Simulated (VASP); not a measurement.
# Ta3Ru (Cmmm) in VASP: notebook

Ta3Ru is run at these levels: PBEsol; tasks: single point.

All numbers are computed with VASP 6.6.1; they aren't measurements. Logs are shortened: lines on timing, memory, paths and dates and some standing lists are left out, and cuts for length are marked.

**1. The cell of the first run**

It takes space group Cmmm (No. 65, orthorhombic). Conventional cell: a = 3.269 Å, b = 4.636 Å, c = 8.746 Å, α = 90.00°, β = 90.00°, γ = 90.00°. Within 3.5 Å of Ta (site symmetry mm2) lie 4 Ru at 2.64 to 3.11 Å and 10 Ta at 2.83 to 3.27 Å. Ta (site symmetry mmm) has 14 Ta at 2.83 to 3.27 Å within 3.7 Å. Within 3.5 Å of Ru (site symmetry mmm) lie 8 Ta at 2.64 to 3.11 Å and 6 Ru at 2.84 to 3.27 Å.

**2. Single point, PBEsol**

File INCAR:

```
SYSTEM = Ta3Ru
PREC     = Accurate       ! precision mode
ENCUT    = 520            ! plane-wave cutoff, eV
EDIFF    = 1E-6           ! SCF threshold, eV
ISMEAR   = 0              ! smearing method
SIGMA    = 0.1            ! smearing width, eV
LREAL    = .FALSE.        ! projectors in reciprocal space
LASPH    = .TRUE.         ! aspherical terms in the spheres
NELM     = 80             ! most SCF steps
ALGO     = Fast           ! electronic algorithm
ISIF     = 2              ! what is computed and relaxed
LWAVE    = .FALSE.        ! write WAVECAR
LCHARG   = .FALSE.        ! write CHGCAR
GGA      = PS             ! functional
NBANDS   = 32             ! bands
```

File KPOINTS:

```
Automatic mesh
0
G
  16 16 6
  0 0 0
```

File POSCAR:

```
Ta3Ru
1.0
    1.6346223060     -2.3180469435      0.0000000000
    1.6346223060      2.3180469435      0.0000000000
    0.0000000000      0.0000000000      8.7457722842
Ta Ru
3 1
Direct
    0.5000000000      0.5000000000      0.7635524507
    0.0000000000      0.0000000000      0.5000000000
    0.5000000000      0.5000000000      0.2364475493
    0.0000000000      0.0000000000      0.0000000000
```

Potentials or basis: VASP PAW PBE potentials, release 64 (Ta_pv, Ru_pv).

Started as:

```console
cat potpaw_PBE.64/Ta_pv/POTCAR potpaw_PBE.64/Ru_pv/POTCAR > POTCAR
mpirun -np 1 vasp_std > vasp.out
```

OUTCAR:

```text
SYSTEM = Ta3Ru
   PREC = Accurate
   ENCUT = 520
   EDIFF = 1E-6
   ISMEAR = 0
   LREAL = .FALSE.
   LASPH = .TRUE.
   NELM = 80
   ISIF = 2
   GGA = PS

 ion  position               nearest neighbor table
   1  0.500  0.500  0.764-   4 2.64   4 2.64   2 2.83   2 2.83   4 3.11   4 3.11   2 3.27   2 3.27

   2  0.000  0.000  0.500-   1 2.83   3 2.83   1 2.83   3 2.83   1 3.27   3 3.27   1 3.27   3 3.27

   3  0.500  0.500  0.236-   4 2.64   4 2.64   2 2.83   2 2.83   4 3.11   4 3.11   2 3.27   2 3.27

   4  0.000  0.000  0.000-   1 2.64   3 2.64   1 2.64   3 2.64   1 3.11   3 3.11   1 3.11   3 3.11

  LATTYP: Found a base centered orthorhombic cell.
 ALAT       =     3.2692446120
 B/A-ratio  =     1.4180933020
 C/A-ratio  =     2.6751660772

  Lattice vectors:

 A1 = (   1.6346223060,  -2.3180469435,   0.0000000000)
 A2 = (   1.6346223060,   2.3180469435,   0.0000000000)
 A3 = (   0.0000000000,   0.0000000000,   8.7457722842)

Analysis of symmetry for initial positions (statically):
=====================================================================
 Subroutine PRICEL returns:
 Original cell was already a primitive cell.

 Routine SETGRP: Setting up the symmetry group for a
 base centered orthorhombic supercell.

 Subroutine GETGRP returns: Found  8 space group operations
 (whereof  8 operations were pure point group operations)
 out of a pool of  8 trial point group operations.

The static configuration has the point symmetry D_2h.

Analysis of symmetry for dynamics (positions and initial velocities):
=====================================================================
 Subroutine PRICEL returns:
 Original cell was already a primitive cell.

 Routine SETGRP: Setting up the symmetry group for a
 base centered orthorhombic supercell.

 Subroutine GETGRP returns: Found  8 space group operations
 (whereof  8 operations were pure point group operations)
 out of a pool of  8 trial point group operations.

The dynamic configuration has the point symmetry D_2h.

 Subroutine INISYM returns: Found  8 space group operations
 (whereof  8 operations are pure point group operations),
 and found     1 'primitive' translations

----------------------------------------------------------------------------------------

                                     Primitive cell

  volume of cell :      66.2778

  direct lattice vectors                    reciprocal lattice vectors
     1.634622306 -2.318046944  0.000000000     0.305881058 -0.215698824  0.000000000
     1.634622306  2.318046944  0.000000000     0.305881058  0.215698824  0.000000000
     0.000000000  0.000000000  8.745772284     0.000000000  0.000000000  0.114340960

  length of vectors
     2.836429395  2.836429395  8.745772284     0.374284924  0.374284924  0.114340960

  position of ions in fractional coordinates (direct lattice)
     0.500000000  0.500000000  0.763552451
     0.000000000  0.000000000  0.500000000
     0.500000000  0.500000000  0.236447549
     0.000000000  0.000000000  0.000000000

  ion indices of the primitive-cell ions
   primitive index   ion index
                 1           1
                 2           2
                 3           3
                 4           4

----------------------------------------------------------------------------------------

 KPOINTS: Automatic mesh

Automatic generation of k-mesh.
 Grid dimensions read from file:
 generate k-points for:   16   16    6

 Generating k-lattice:

  Cartesian coordinates                     Fractional coordinates (reciprocal lattice)
     0.019117566 -0.013481177  0.000000000     0.062500000  0.000000000  0.000000000
     0.019117566  0.013481177  0.000000000     0.000000000  0.062500000  0.000000000
     0.000000000  0.000000000  0.019056827     0.000000000  0.000000000  0.166666667

  Length of vectors
     0.023392808  0.023392808  0.019056827

  Shift w.r.t. Gamma in fractional coordinates (k-lattice)
     0.000000000  0.000000000  0.000000000

 Subroutine IBZKPT returns following result:
 ===========================================

 Found    292 irreducible k-points:

 Following reciprocal coordinates:
            Coordinates               Weight
  0.000000  0.000000  0.000000      1.000000
  0.062500  0.000000  0.000000      4.000000
  0.125000  0.000000  0.000000      4.000000
  0.187500  0.000000  0.000000      4.000000
  0.250000  0.000000  0.000000      4.000000
  0.312500  0.000000  0.000000      4.000000
[... 16 lines left out ...]
 -0.125000  0.062500  0.000000      4.000000
 -0.062500  0.062500  0.000000      2.000000
 [... further k-points ...]
   k-points           NKPTS =    292   k-points in BZ     NKDIM =    292   number of bands    NBANDS=     32
   number of dos      NEDOS =    301   number of ions     NIONS =      4
   total plane-waves  NPLWV =  40320
   dimension x,y,z NGX =    24 NGY =   24 NGZ =   70
   dimension x,y,z NGXF=    48 NGYF=   48 NGZF=  140
   ions per type =               3   1
   NGX,Y,Z   is equivalent  to a cutoff of  14.07, 14.07, 13.31 a.u.
   NGXF,Y,Z  is equivalent  to a cutoff of  28.13, 28.13, 26.61 a.u.
 SYSTEM =  Ta3Ru
   PREC   = accura    normal or accurate (medium, high low for compatibility)
   ISTART =      0    job   : 0-new  1-cont  2-samecut
   ICHARG =      2    charge: 1-file 2-atom 10-const
   ISPIN  =      1    spin polarized calculation?
   LNONCOLLINEAR =      F non collinear calculations
   LSORBIT =      F    spin-orbit coupling
   LASPH  =      T    aspherical Exc in radial PAW
   ENCUT  =  520.0 eV  38.22 Ry    6.18 a.u.   5.27  5.27 16.26*2*pi/ulx,y,z
   NELM   =     80;   NELMIN=  2; NELMDL= -5     # of ELM steps
   EDIFF  = 0.1E-05   stopping-criterion for ELM
   LREAL  =      F    real-space projection
   EDIFFG = 0.1E-04   stopping-criterion for IOM
   NSW    =      0    number of steps for IOM
   IBRION =     -1    ionic relax: 0-MD 1-quasi-New 2-CG
   NFREE  =      0    steps in history (QN), initial steepest desc. (CG)
   ISIF   =      2    stress and relaxation
   ISYM   =      2    0-nonsym 1-usesym 2-fastsym
   POTIM  = 0.5000    time-step for ionic-motion
   TEBEG  =    0.0;   TEEND  =   0.0 temperature during run
   PSTRESS=    0.0 pullay stress
   NELECT =      47.0000    total number of electrons
   NUPDOWN=      -1.0000    fix difference up-down
   EMIN   =  10.00;   EMAX   =-10.00  energy-range for DOS
   EFERMI =   0.00;   METHOD = LEGACY
   ISMEAR =     0;   SIGMA  =   0.10  broadening in eV -4-tet -1-fermi 0-gaus
   EFERMI_NEDOS =   21; number of points for ismear=-14 and -15
   IALGO  =     68    algorithm
   IMIX   =      4    mixing-type and parameters
     AMIX     =   0.40;   BMIX     =  1.00
     AMIX_MAG =   1.60;   BMIX_MAG =  1.00
  volume/ion in A,a.u.               =      16.57       111.82
  Fermi-wavevector in a.u.,A,eV,Ry     =   1.459883  2.758780 28.997548  2.131260
  Thomas-Fermi vector in A             =   2.576398
   LORBIT       =      0    0 simple, 1 ext, 2 COOP (PROOUT), +10 PAW based schemes
   GGA     = PS    functional components
   LHFCALC =     F    Hartree Fock is set to
   AEXX    =    0.0000 exact exchange contribution
   IVDW    =     0    specifies the selected vdW correction
   LEPSILON=     F    determine dielectric tensor
   LRPA    =     F    only Hartree local field effects (RPA)
 non-spin polarized calculation
 RMM-DIIS sequential band-by-band and
 Gauss-broadening in eV      SIGMA  =   0.10
  energy-cutoff  :      520.00
  volume of cell :       66.28
 maximum number of plane-waves:      1806
 NGX is ok and might be reduce to    24
   NGX = 11   NGY = 11   NGZ = 33

 number of electron      46.9999998 magnetization

 Free energy of the ion-electron system (eV)
  ---------------------------------------------------
  ext. energy  EPLUGINS =         0.00000000
  ---------------------------------------------------
  free energy    TOTEN  =       -48.20920249 eV

  energy without entropy =      -48.18918197  energy(sigma->0) =      -48.19919223

 E-fermi :   7.1937     XC(G=0): -13.1476

 val. band max:        7.1922375241   @ k =   0.4375   0.1250   0.5000
 cond. band min:       7.1967208109   @ k =   0.4375   0.2500   0.5000
 fundamental gap:      0.0044832868
 Fermi energy:         7.1937454250

 k-point     1 :       0.0000    0.0000    0.0000
  band No.  band energies     occupation
      1     -35.6591      2.00000
      2     -35.4443      2.00000
      3     -35.2382      2.00000
      4     -27.1332      2.00000
      5     -26.8572      2.00000
      6     -26.4216      2.00000
[... 24 lines left out ...]
     31      10.8112      0.00000
     32      11.0804      0.00000

 k-point     2 :       0.0625    0.0000    0.0000
  band No.  band energies     occupation
      1     -35.6574      2.00000
      2     -35.4510      2.00000
      3     -35.2457      2.00000
      4     -27.1244      2.00000
      5     -26.8572      2.00000
      6     -26.4379      2.00000
[... 24 lines left out ...]
     31      10.6287      0.00000
     32      11.0127      0.00000

 k-point     3 :       0.1250    0.0000    0.0000
  band No.  band energies     occupation
      1     -35.6527      2.00000
      2     -35.4724      2.00000
      3     -35.2648      2.00000
      4     -27.0998      2.00000
      5     -26.8597      2.00000
      6     -26.4980      2.00000
[... 24 lines left out ...]
     31      10.7066      0.00000
     32      10.9107      0.00000

 k-point     4 :       0.1875    0.0000    0.0000
  band No.  band energies     occupation
      1     -35.6458      2.00000
      2     -35.5102      2.00000
      3     -35.2872      2.00000
      4     -27.0659      2.00000
      5     -26.8721      2.00000
      6     -26.6175      2.00000
[... 654 lines left out ...]
     31      10.3953      0.00000
     32      10.6055      0.00000

 k-point    23 :      -0.1250    0.0625    0.0000
  band No.  band energies     occupation
      1     -35.6520      2.00000
      2     -35.4654      2.00000
      3     -35.2749      2.00000
      4     -27.1030      2.00000
      5     -26.8455      2.00000
      6     -26.4832      2.00000
[... 24 lines left out ...]
     31      10.1521      0.00000
     32      10.4879      0.00000

 k-point    24 :      -0.0625    0.0625    0.0000
  band No.  band energies     occupation
      1     -35.6562      2.00000
      2     -35.4509      2.00000
      3     -35.2543      2.00000
      4     -27.1219      2.00000
      5     -26.8506      2.00000
      6     -26.4397      2.00000
[... 24 lines left out ...]
     31      10.2182      0.00000
     32      10.6844      0.00000

 [... further k-points ...]

------------------------ aborting loop because EDIFF is reached ----------------------------------------

  FORCE on cell =-STRESS in cart. coord.  units (eV):
  Direction    XX          YY          ZZ          XY          YZ          ZX
  --------------------------------------------------------------------------------------
  -------------------------------------------------------------------------------------
  Total        0.0995629      0.0698349      0.1305123      0.0000000      0.0000000      0.0000000
  in kB        2.4068020      1.6881660      3.1549625      0.0000000      0.0000000      0.0000000
  external PRESSURE =       2.4166435 kB  Pullay stress =       0.0000000 kB

 VOLUME and BASIS-vectors are now :
 -----------------------------------------------------------------------------
  energy-cutoff  :      520.00
  volume of cell :       66.28
      direct lattice vectors                 reciprocal lattice vectors
     1.634622306 -2.318046944  0.000000000     0.305881058 -0.215698824  0.000000000
     1.634622306  2.318046944  0.000000000     0.305881058  0.215698824  0.000000000
     0.000000000  0.000000000  8.745772284     0.000000000  0.000000000  0.114340960

 POSITION                                       TOTAL-FORCE (eV/Angst)
 -----------------------------------------------------------------------------------
      1.63462      0.00000      6.67786         0.000000      0.000000     -0.003662
      0.00000      0.00000      4.37289         0.000000      0.000000      0.000000
      1.63462      0.00000      2.06792        -0.000000      0.000000      0.003662
      0.00000      0.00000      0.00000         0.000000     -0.000000      0.000000
 -----------------------------------------------------------------------------------
    total drift:                                0.000000     -0.000000      0.000000

  FREE ENERGIE OF THE ION-ELECTRON SYSTEM (eV)
  ---------------------------------------------------
  free  energy   TOTEN  =       -48.2092024879 eV

  energy  without entropy=      -48.1891819713  energy(sigma->0) =      -48.19919223
```

It took 11 min on 1 thread of Intel Xeon 8259CL, shared host; peak memory 0.6 GiB.

What came out:

| Quantity | Value |
| --- | --- |
| Free energy | -48.2092 eV |
| Pressure | 0.2 GPa |
| Largest force | 0.004 eV/Å |
| Band gap on the k mesh | zero (an odd number of electrons rules out a gap without spin polarisation) |

Forces on the atoms (eV/Å):
```
Ta   0.000  0.000 -0.004
Ta   0.000  0.000  0.000
Ta   0.000  0.000  0.004
Ru   0.000  0.000  0.000
```

Stress tensor (GPa, compression positive):
```
0.24 0.00 0.00
0.00 0.17 0.00
0.00 0.00 0.32
```

Caveat: the PAW data sets were made with another functional, which shifts forces and pressure a little; spin-orbit coupling is left out, which moves the levels of the heavy elements.

**3. Single point, PBEsol (17.07 Å³/atom)**

This run uses another cell than the first one, of 17.07 Å³/atom.

File INCAR:

```
SYSTEM = Ta3Ru
  PREC = Accurate
  ENCUT = 520
  EDIFF = 1E-6
  ISMEAR = 0
  SIGMA = 0.1
  LREAL = .FALSE.
  LASPH = .TRUE.
  NELM = 100
  ALGO = Fast
  ISIF = 2
  LWAVE = .FALSE.
  LCHARG = .FALSE.
  GGA = PS
  NBANDS = 32
```

KPOINTS is that of step 2.

File POSCAR:

```
Ta3Ru
1.0
    1.6560496125     -2.3417563016      0.0000000000
    1.6560496125      2.3417563016      0.0000000000
    0.0000000000      0.0000000000      8.8015669496
Ta Ru
3 1
Direct
    0.5000000000      0.5000000000      0.7643192343
    0.0000000000      0.0000000000      0.5000000000
    0.5000000000      0.5000000000      0.2356807657
    0.0000000000      0.0000000000      0.0000000000
```

Potentials or basis: VASP PAW PBE potentials, release 64 (Ta_pv, Ru_pv).

Started as:

```console
cat potpaw_PBE.64/Ta_pv/POTCAR potpaw_PBE.64/Ru_pv/POTCAR > POTCAR
mpirun -np 1 vasp_std > vasp.out
```

Wall time 11 min (1 thread of Intel Xeon 8259CL, shared host); peak memory 0.62 GiB.

The run converged. Its results:

| Quantity | Value |
| --- | --- |
| Free energy | -48.1712 eV |
| Pressure | -6.2 GPa |
| Largest force | 0.008 eV/Å |
| Band gap on the k mesh | zero (an odd number of electrons rules out a gap without spin polarisation) |

Forces in eV/Å, atoms in the order of the input:
```
Ta   0.000  0.000 -0.008
Ta   0.000  0.000  0.000
Ta   0.000  0.000  0.008
Ru   0.000  0.000  0.000
```

Levels at points of the mesh, in eV from the Fermi level:
```csv
k point,band 20,band 21,band 22,band 23,band 24,band 25,band 26,band 27
"(0.00, 0.00, 0.00)",-1.26,-0.99,-0.89,-0.46,-0.10,0.31,0.94,1.92
"(0.50, 0.00, 0.00)",-1.66,-1.31,-1.10,-0.07,0.10,1.25,1.36,2.81
"(0.50, 0.50, 0.00)",-2.49,-0.11,-0.06,0.57,1.03,1.08,1.71,3.37
"(0.00, 0.00, 0.50)",-1.33,-0.51,-0.46,-0.46,0.06,0.33,0.97,1.04
"(0.50, 0.00, 0.50)",-1.56,-0.66,-0.57,-0.17,0.28,0.28,0.59,3.10
"(0.50, 0.50, 0.50)",-1.18,-0.62,-0.52,0.66,1.08,2.48,2.89,2.98
```

Caveat: the cell stands under tension; the PAW data sets were made with another functional, which shifts forces and pressure a little; spin-orbit coupling is left out, which moves the levels of the heavy elements.

**4. Single point, PBEsol (17.56 Å³/atom)**

This run uses another cell than the first one, of 17.56 Å³/atom.

INCAR is that of step 3.

KPOINTS is that of step 3.

File POSCAR:

```
Ta3Ru
1.0
    1.6779172924     -2.3657802699      0.0000000000
    1.6779172924      2.3657802699      0.0000000000
    0.0000000000      0.0000000000      8.8490922578
Ta Ru
3 1
Direct
    0.5000000000      0.5000000000      0.7650758279
    0.0000000000      0.0000000000      0.5000000000
    0.5000000000      0.5000000000      0.2349241721
    0.0000000000      0.0000000000      0.0000000000
```

Started as:

```console
cat potpaw_PBE.64/Ta_pv/POTCAR potpaw_PBE.64/Ru_pv/POTCAR > POTCAR
mpirun -np 1 vasp_std > vasp.out
```

Run time: 9 min. Hardware: 1 thread of AMD EPYC 9R45 (Zen 5), shared host; peak memory 0.6 GiB.

Results (log left out):

```yaml
Free_energy: -48.0590 eV
Pressure: -11.8 GPa
Largest_force: 0.007 eV/Å
Band_gap_on_the_k_mesh: zero (an odd number of electrons rules out a gap without spin polarisation)
```

Forces in eV/Å, atoms in the order of the input:
```
Ta   0.000  0.000 -0.007
Ta   0.000  0.000  0.000
Ta   0.000  0.000  0.007
Ru   0.000  0.000  0.000
```

Stress tensor (GPa, compression positive):
```
-11.75   0.00   0.00
  0.00 -11.85   0.00
  0.00   0.00 -11.78
```

Levels at points of the mesh, in eV from the Fermi level:
```csv
k point,band 21,band 22,band 23,band 24,band 25,band 26
"(0.00, 0.00, 0.00)",-0.95,-0.83,-0.46,-0.05,0.33,0.97
"(0.50, 0.00, 0.00)",-1.27,-1.06,-0.11,0.12,1.16,1.24
"(0.50, 0.50, 0.00)",-0.09,-0.06,0.53,0.93,1.00,1.68
"(0.00, 0.00, 0.50)",-0.50,-0.46,-0.41,0.08,0.36,0.97
"(0.50, 0.00, 0.50)",-0.69,-0.57,-0.18,0.23,0.23,0.54
"(0.50, 0.50, 0.50)",-0.62,-0.53,0.69,1.00,2.44,2.81
```

Caveat: the cell stands under tension; the PAW data sets were made with another functional, which shifts forces and pressure a little; spin-orbit coupling is left out, which moves the levels of the heavy elements.

**5. Overview**

| cell | gap on the mesh (eV) | pressure (GPa) | largest force (eV/Å) |
| --- | --- | --- | --- |
| a = 2.836, b = 2.836, c = 8.746 Å, angles 90.0, 90.0, 109.6°, 4 atoms, atomic positions A | none | 0.2 | - |
| a = 2.868, b = 2.868, c = 8.802 Å, angles 90.0, 90.0, 109.5°, 4 atoms, atomic positions B | none | -6.2 | 0.01 |
| a = 2.900, b = 2.900, c = 8.849 Å, angles 90.0, 90.0, 109.3°, 4 atoms, atomic positions C | none | -11.8 | 0.01 |

Alike in all rows: task single point; level PBEsol; potentials or basis VASP PAW PBE potentials, release 64 (Ta_pv, Ru_pv); no spin polarisation; k mesh 16 × 16 × 6; cutoff (eV) 520; smearing gaussian 0.1 eV.

Caveats: the PAW data sets were made with another functional, which shifts forces and pressure a little; spin-orbit coupling is left out, which moves the levels of the heavy elements; the cell stands under tension (at least some runs).

Absolute energies hang on the potentials; compare differences alone.
